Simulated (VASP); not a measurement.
## InP: the relaxed cell at several levels

How close do the usual functionals, with and without dispersion, come to the cell of InP? The levels: LDA, PBE, r2SCAN, PBE + D3(BJ), r2SCAN + rVV10, vdW-DF-cx, rev-vdW-DF2 and RPBE. LASPH is on for some levels and off for others; the table marks which. The start is a cell from a database of measured crystal structures.

Calculated with VASP 6.6.1; LDA; plane waves and PAW (In_d, P), in the first sound run; inputs show where later runs differ.

The database entry behind the starting cell differs from later determinations by our own check (0.1 to 0.3 % short, probably kX units), so it need not match the best structure at ambient conditions.

### Step 1. Set-up

Before any relaxation, the start is as follows. The structure is cubic, space group F-43m (No. 216). The conventional cell has a = 5.861 Å, b = 5.861 Å, c = 5.861 Å, α = 90.00°, β = 90.00°, γ = 90.00°. Nearest to In lie 4 P at 2.54 Å. P has 4 In at 2.54 Å nearest. Farther neighbours are not listed.

As a file:

```xyz
2
Lattice="0.0000 2.9305 2.9305 2.9305 0.0000 2.9305 2.9305 2.9305 0.0000" Properties=species:S:1:pos:R:3 pbc="T T T"
In    0.0000    0.0000    0.0000
P     1.4652    1.4652    1.4652
```

### Step 2. Relaxation with LDA

Properties are meant for the cell that this level of theory prefers, so cell and atoms are relaxed first (ISIF = 3) until forces and stress are small; EDIFFG sets the threshold. LDA, the lowest rung, knows the local density alone.

INCAR

```
SYSTEM = InP
PREC = Accurate
ENCUT = 520
EDIFF = 1E-06
NELM = 100
ISMEAR = -1
SIGMA = 0.05
LREAL = .FALSE.
ALGO = Normal
GGA = CA
NBANDS = 15
LORBIT = 11
LWAVE = .FALSE.
LCHARG = .FALSE.
KPAR = 2
IBRION = 2
NSW = 60
ISIF = 3
EDIFFG = -0.01
```

POSCAR

```
InP
1.0
    0.0000000000      2.9305000000      2.9305000000
    2.9305000000      0.0000000000      2.9305000000
    2.9305000000      2.9305000000      0.0000000000
In P
1 1
Direct
    0.0000000000      0.0000000000      0.0000000000
    0.2500000000      0.2500000000      0.2500000000
```

KPOINTS

```
Automatic mesh
0
Gamma
7 7 7
0 0 0
```

PAW data sets: In_d and P (PBE family, release 64).

Started as:

```console
> mpirun -np 2 vasp_std
```

The program printed:

```text
[banner, memory and clock lines left out]
running    2 mpi-ranks, on    1 nodes
 distrk:  each k-point on    1 cores,    2 groups
 distr:  one band on    1 cores,    1 groups

 POSCAR found type information on POSCAR InP
 POSCAR found :  2 types and       2 ions
|                                                                             |
|               ----> ADVICE to this user running VASP <----                  |
|                                                                             |
|     You enforced a specific xc type in the INCAR file but a different       |
|     [... a line on the potential file left out ...]
|     I HOPE YOU KNOW WHAT YOU ARE DOING!                                     |
|                                                                             |

 LDA part: xc-table for (Slater(with rela. corr.)+CA(PZ))
 , standard interpolation
 POSCAR, INCAR and KPOINTS ok, starting setup
 FFT: planning ... GRIDC
 FFT: planning ... GRID_SOFT
 FFT: planning ... GRID
 WAVECAR not read
 entering main loop
       N       E                     dE             d eps       ncg     rms          rms(c)
DAV:   1     0.113411622841E+03    0.11341E+03   -0.86372E+03   600   0.133E+03
DAV:   2    -0.244014019170E+01   -0.11585E+03   -0.11092E+03   649   0.305E+02
DAV:   3    -0.996905122075E+01   -0.75289E+01   -0.74852E+01   817   0.798E+01
DAV:   4    -0.101695778800E+02   -0.20053E+00   -0.20047E+00   732   0.141E+01
DAV:   5    -0.101769586269E+02   -0.73807E-02   -0.73806E-02   949   0.227E+00    0.542E+00
DAV:   6    -0.975638413250E+01    0.42057E+00   -0.71293E-01   942   0.165E+01    0.298E+00
DAV:   7    -0.971798423571E+01    0.38400E-01   -0.15105E-01   828   0.385E+00    0.953E-01
DAV:   8    -0.971286435256E+01    0.51199E-02   -0.14632E-02   786   0.140E+00    0.436E-01
DAV:   9    -0.971254684703E+01    0.31751E-03   -0.16560E-03   817   0.492E-01    0.170E-01
DAV:  10    -0.971254811345E+01   -0.12664E-05   -0.16930E-04   812   0.956E-02    0.112E-01
DAV:  11    -0.971255313845E+01   -0.50250E-05   -0.19888E-05   862   0.627E-02    0.540E-02
DAV:  12    -0.971255220758E+01    0.93087E-06   -0.33177E-06   789   0.233E-02
   1 F= -.97125522E+01 E0= -.97125327E+01  d E =-.971255E+01
 curvature:   0.00 expect dE= 0.000E+00 dE for cont linesearch  0.000E+00
 trial: gam= 0.00000 g(F)=  0.745E-48 g(S)=  0.767E-02 ort = 0.000E+00 (trialstep = 0.100E+01)
 search vector abs. value=  0.767E-02
 bond charge predicted
       N       E                     dE             d eps       ncg     rms          rms(c)
DAV:   1    -0.980811361159E+01   -0.95560E-01   -0.20928E+00   747   0.287E+01    0.210E+00
DAV:   2    -0.972673082874E+01    0.81383E-01   -0.16403E-01   754   0.102E+01    0.672E-01
DAV:   3    -0.971449351437E+01    0.12237E-01   -0.32648E-02   782   0.403E+00    0.449E-01
DAV:   4    -0.971442578615E+01    0.67728E-04   -0.19521E-03   621   0.409E-01    0.327E-01
DAV:   5    -0.971412862227E+01    0.29716E-03   -0.19058E-04   826   0.151E-01    0.121E-01
DAV:   6    -0.971410375510E+01    0.24867E-04   -0.52688E-05   942   0.954E-02    0.267E-02
DAV:   7    -0.971410353380E+01    0.22129E-06   -0.63911E-06   701   0.296E-02
   2 F= -.97141035E+01 E0= -.97140970E+01  d E =-.155133E-02
 trial-energy change:   -0.001551  1 .order   -0.001620   -0.007672    0.004432
 step:   0.6259(harm=  0.6339)  dis= 0.00000  next Energy=    -9.714936 (dE=-0.238E-02)
 bond charge predicted
       N       E                     dE             d eps       ncg     rms          rms(c)
DAV:   1    -0.972795605297E+01   -0.13852E-01   -0.30228E-01   754   0.113E+01    0.751E-01
DAV:   2    -0.971681373300E+01    0.11142E-01   -0.21941E-02   754   0.353E+00    0.257E-01
DAV:   3    -0.971501163957E+01    0.18021E-02   -0.50782E-03   782   0.157E+00    0.160E-01
DAV:   4    -0.971501377005E+01   -0.21305E-05   -0.30359E-04   628   0.162E-01    0.124E-01
DAV:   5    -0.971496761106E+01    0.46159E-04   -0.28002E-05   746   0.563E-02    0.539E-02
DAV:   6    -0.971496111048E+01    0.65006E-05   -0.94194E-06   907   0.365E-02    0.108E-02
DAV:   7    -0.971496105769E+01    0.52789E-07   -0.10165E-06   433   0.165E-02
   3 F= -.97149611E+01 E0= -.97149512E+01  d E =-.240885E-02
 curvature:  -0.32 expect dE=-0.537E-06 dE for cont linesearch -0.537E-06
 trial: gam= 0.00000 g(F)=  0.324E-48 g(S)=  0.169E-05 ort =-0.114E-03 (trialstep = 0.925E+00)
 search vector abs. value=  0.169E-05
 reached required accuracy - stopping structural energy minimisation
```

Wall time 6 s (2 MPI ranks of Intel Xeon 6975P-C (Granite Rapids), shared host); peak memory 0.31 GiB; 11 s of CPU time.

The logs omit lines about the potential files and the build; timing stands in the text.

OUTCAR, selected parts (step 2):

```text
ion  position               nearest neighbor table
   1  0.000  0.000  0.000-   2 2.54   2 2.54   2 2.54   2 2.54
   2  0.250  0.250  0.250-   1 2.54   1 2.54   1 2.54   1 2.54

  LATTYP: Found a face centered cubic cell.
 ALAT       =     5.8610000000

 Subroutine GETGRP returns: Found 24 space group operations
 (whereof 24 operations were pure point group operations)

The static configuration has the point symmetry T_d .

 Found     20 irreducible k-points:

   k-points           NKPTS =     20   k-points in BZ     NKDIM =     20   number of bands    NBANDS=     15

   dimension x,y,z NGX =    32 NGY =   32 NGZ =   32
   dimension x,y,z NGXF=    64 NGYF=   64 NGZF=   64

   ENCUT  =  520.0 eV  38.22 Ry    6.18 a.u.   7.71  7.71  7.71*2*pi/ulx,y,z

   NELECT =      18.0000    total number of electrons

 k-points in reciprocal lattice and weights: Automatic mesh
   0.00000000  0.00000000  0.00000000       0.003
   0.14285714  0.00000000  0.00000000       0.023
   0.28571429  0.00000000  0.00000000       0.023
   0.42857143  0.00000000  0.00000000       0.023
   0.14285714  0.14285714  0.00000000       0.017
   0.28571429  0.14285714  0.00000000       0.070
   0.42857143  0.14285714  0.00000000       0.070
  -0.42857143  0.14285714  0.00000000       0.070
  -0.28571429  0.14285714  0.00000000       0.070
[...]
-0.42857143  0.42857143  0.14285714       0.070
  -0.28571429  0.42857143  0.14285714       0.070

 average (electrostatic) potential at core
       1 -95.3668       2 -82.5561

 E-fermi :   5.4482

 k-point     1 :       0.0000    0.0000    0.0000
  band No.  band energies     occupation
    ...
      5      -8.8979      2.00000
      6      -6.5331      2.00000
      7       5.1246      1.99691
      8       5.1246      1.99691
      9       5.1246      1.99691
     10       5.7146      0.00966
     11       9.0947      0.00000
     12       9.0947      0.00000
     13       9.0947      0.00000
     14      13.4655      0.00000
    ...

 k-point     2 :       0.1429    0.0000    0.0000
  band No.  band energies     occupation
    ...
      5      -8.8977      2.00000
      6      -6.2927      2.00000
      7       3.2404      2.00000
      8       4.8759      1.99998
      9       4.8759      1.99998
     10       6.7563      0.00000
     11       9.3443      0.00000
     12       9.4538      0.00000
     13       9.4538      0.00000
     14      13.8349      0.00000
    ...

 k-point     3 :       0.2857    0.0000    0.0000
  band No.  band energies     occupation
    ...
      5      -8.8935      2.00000
      6      -5.6369      2.00000
      7       1.0565      2.00000
      8       4.4333      2.00000
      9       4.4333      2.00000
     10       6.7301      0.00000
     11       9.8761      0.00000
     12       9.8761      0.00000
     13      10.7510      0.00000
     14      13.8515      0.00000
    ...

  Total        0.0048390      0.0048390      0.0048390      0.0000000      0.0000000     -0.0000000
  in kB        0.1563251      0.1563251      0.1563251      0.0000000      0.0000000     -0.0000000
  external PRESSURE =       0.1563251 kB  Pullay stress =       0.0000000 kB

  energy-cutoff  :      520.00
  volume of cell :       49.59
      direct lattice vectors                 reciprocal lattice vectors
     0.000000000  2.916094745  2.916094745    -0.171462193  0.171462193  0.171462193
     2.916094745 -0.000000000  2.916094745     0.171462193 -0.171462193  0.171462193
     2.916094745  2.916094745  0.000000000     0.171462193  0.171462193 -0.171462193

 POSITION                                       TOTAL-FORCE (eV/Angst)
 -----------------------------------------------------------------------------------
      0.00000      0.00000      0.00000         0.000000      0.000000     -0.000000
      1.45805      1.45805      1.45805        -0.000000     -0.000000      0.000000
 -----------------------------------------------------------------------------------
    total drift:                                0.000000      0.000000      0.000000

  FREE ENERGIE OF THE ION-ELECTRON SYSTEM (eV)
  ---------------------------------------------------
  free  energy   TOTEN  =        -9.7149610577 eV

  energy  without entropy=       -9.7149413287  energy(sigma->0) =       -9.71495119

 reached required accuracy - stopping structural energy minimisation

 total charge
# of ion       s       p       d       tot
------------------------------------------
    1        0.840   0.802   9.907  11.548
    2        1.025   1.480   0.000   2.505
--------------------------------------------------
tot          1.865   2.282   9.907  14.053

[... 3 further parts left out ...]
```

CONTCAR:

```
InP
   1.00000000000000
     0.0000000000000000    2.9160947454871815    2.9160947454871815
     2.9160947454871815   -0.0000000000000000    2.9160947454871815
     2.9160947454871815    2.9160947454871815    0.0000000000000000
  In              P
     1     1
Direct
     0.0000000000000000    0.0000000000000000    0.0000000000000000
     0.2500000000000000    0.2500000000000000    0.2500000000000000
```

The gap is read on the k-mesh alone, so it is an upper bound where the band edges lie off the mesh. The PAW data sets were made with PBE, though LDA sets exist; this is a small mismatch. The run keeps the 24 symmetry operations of its start, so it cannot find a distortion of lower symmetry.

The steps of the relaxation:

| step | energy less that of the first step (eV) | largest force (eV/Å) | pressure (GPa) | volume (Å³) |
| --- | --- | --- | --- | --- |
| 1 | 0.0000 | 0.0000 | -1.04 | 50.33 |
| 2 | -0.0016 | 0.0000 | 0.61 | 49.16 |
| 3 | -0.0024 | 0.0000 | 0.02 | 49.59 |

| conventional cell, symmetrised | before | after | change |
| --- | --- | --- | --- |
| a (Å) | 5.861 | 5.832 | -0.5 % |
| b (Å) | 5.861 | 5.832 | -0.5 % |
| c (Å) | 5.861 | 5.832 | -0.5 % |
| volume (Å³/atom) | 25.17 | 24.80 | -1.5 % |

Final coordinates:

```
In P
1.0
     0.00000    2.91609    2.91609
     2.91609    0.00000    2.91609
     2.91609    2.91609    0.00000
In P
1 1
Direct
  0.00000 0.00000 0.00000
  0.25000 0.25000 0.25000
```

This step gave:

```yaml
electrons: 18
bands: 15
irreducible_k_points: 20
symmetry_operations: 24
free_energy_toten: -9.715 eV
fermi_energy: 5.448 eV
pressure: 0.01563 GPa
metallic: no
valence_top_at_k: 0, 0, 0
conduction_bottom_at_k: 0, 0, 0
least_direct_gap_at_k: 0, 0, 0
scf_cycles_over_all_ionic_steps: 26
gap_on_the_k_mesh: 0.5900 eV
least_direct_gap_on_the_k_mesh: 0.5900 eV
```

It ends with forces that vanish by symmetry and a pressure of 0.02 GPa. The volume lies -1.5 % from that of the database's start, which holds the thermal and zero-point expansion of its experiment. The conventional cell has a = 5.832 Å.

(Part 1 of 3 ends here.)

[Lines on the potential files, build, host, timing and source positions are cut from VASP's logs without a mark.]

[Logs are printed without paths, hosts, clocks, repeated set-up lines and the standing remarks that a program may print on its own settings, such as how far it seeks lower states.]

[Hosts, paths, dates, database ids (printed as entryN), source tags and the programs' standing remarks are cut or masked in the printed files.]

[A measured line is paired with the nearest computed mode of its activity, which favours agreement.]

[In band tables of VASP the shares of atoms and orbitals are scaled to a sum of 1 inside the atoms' spheres.]
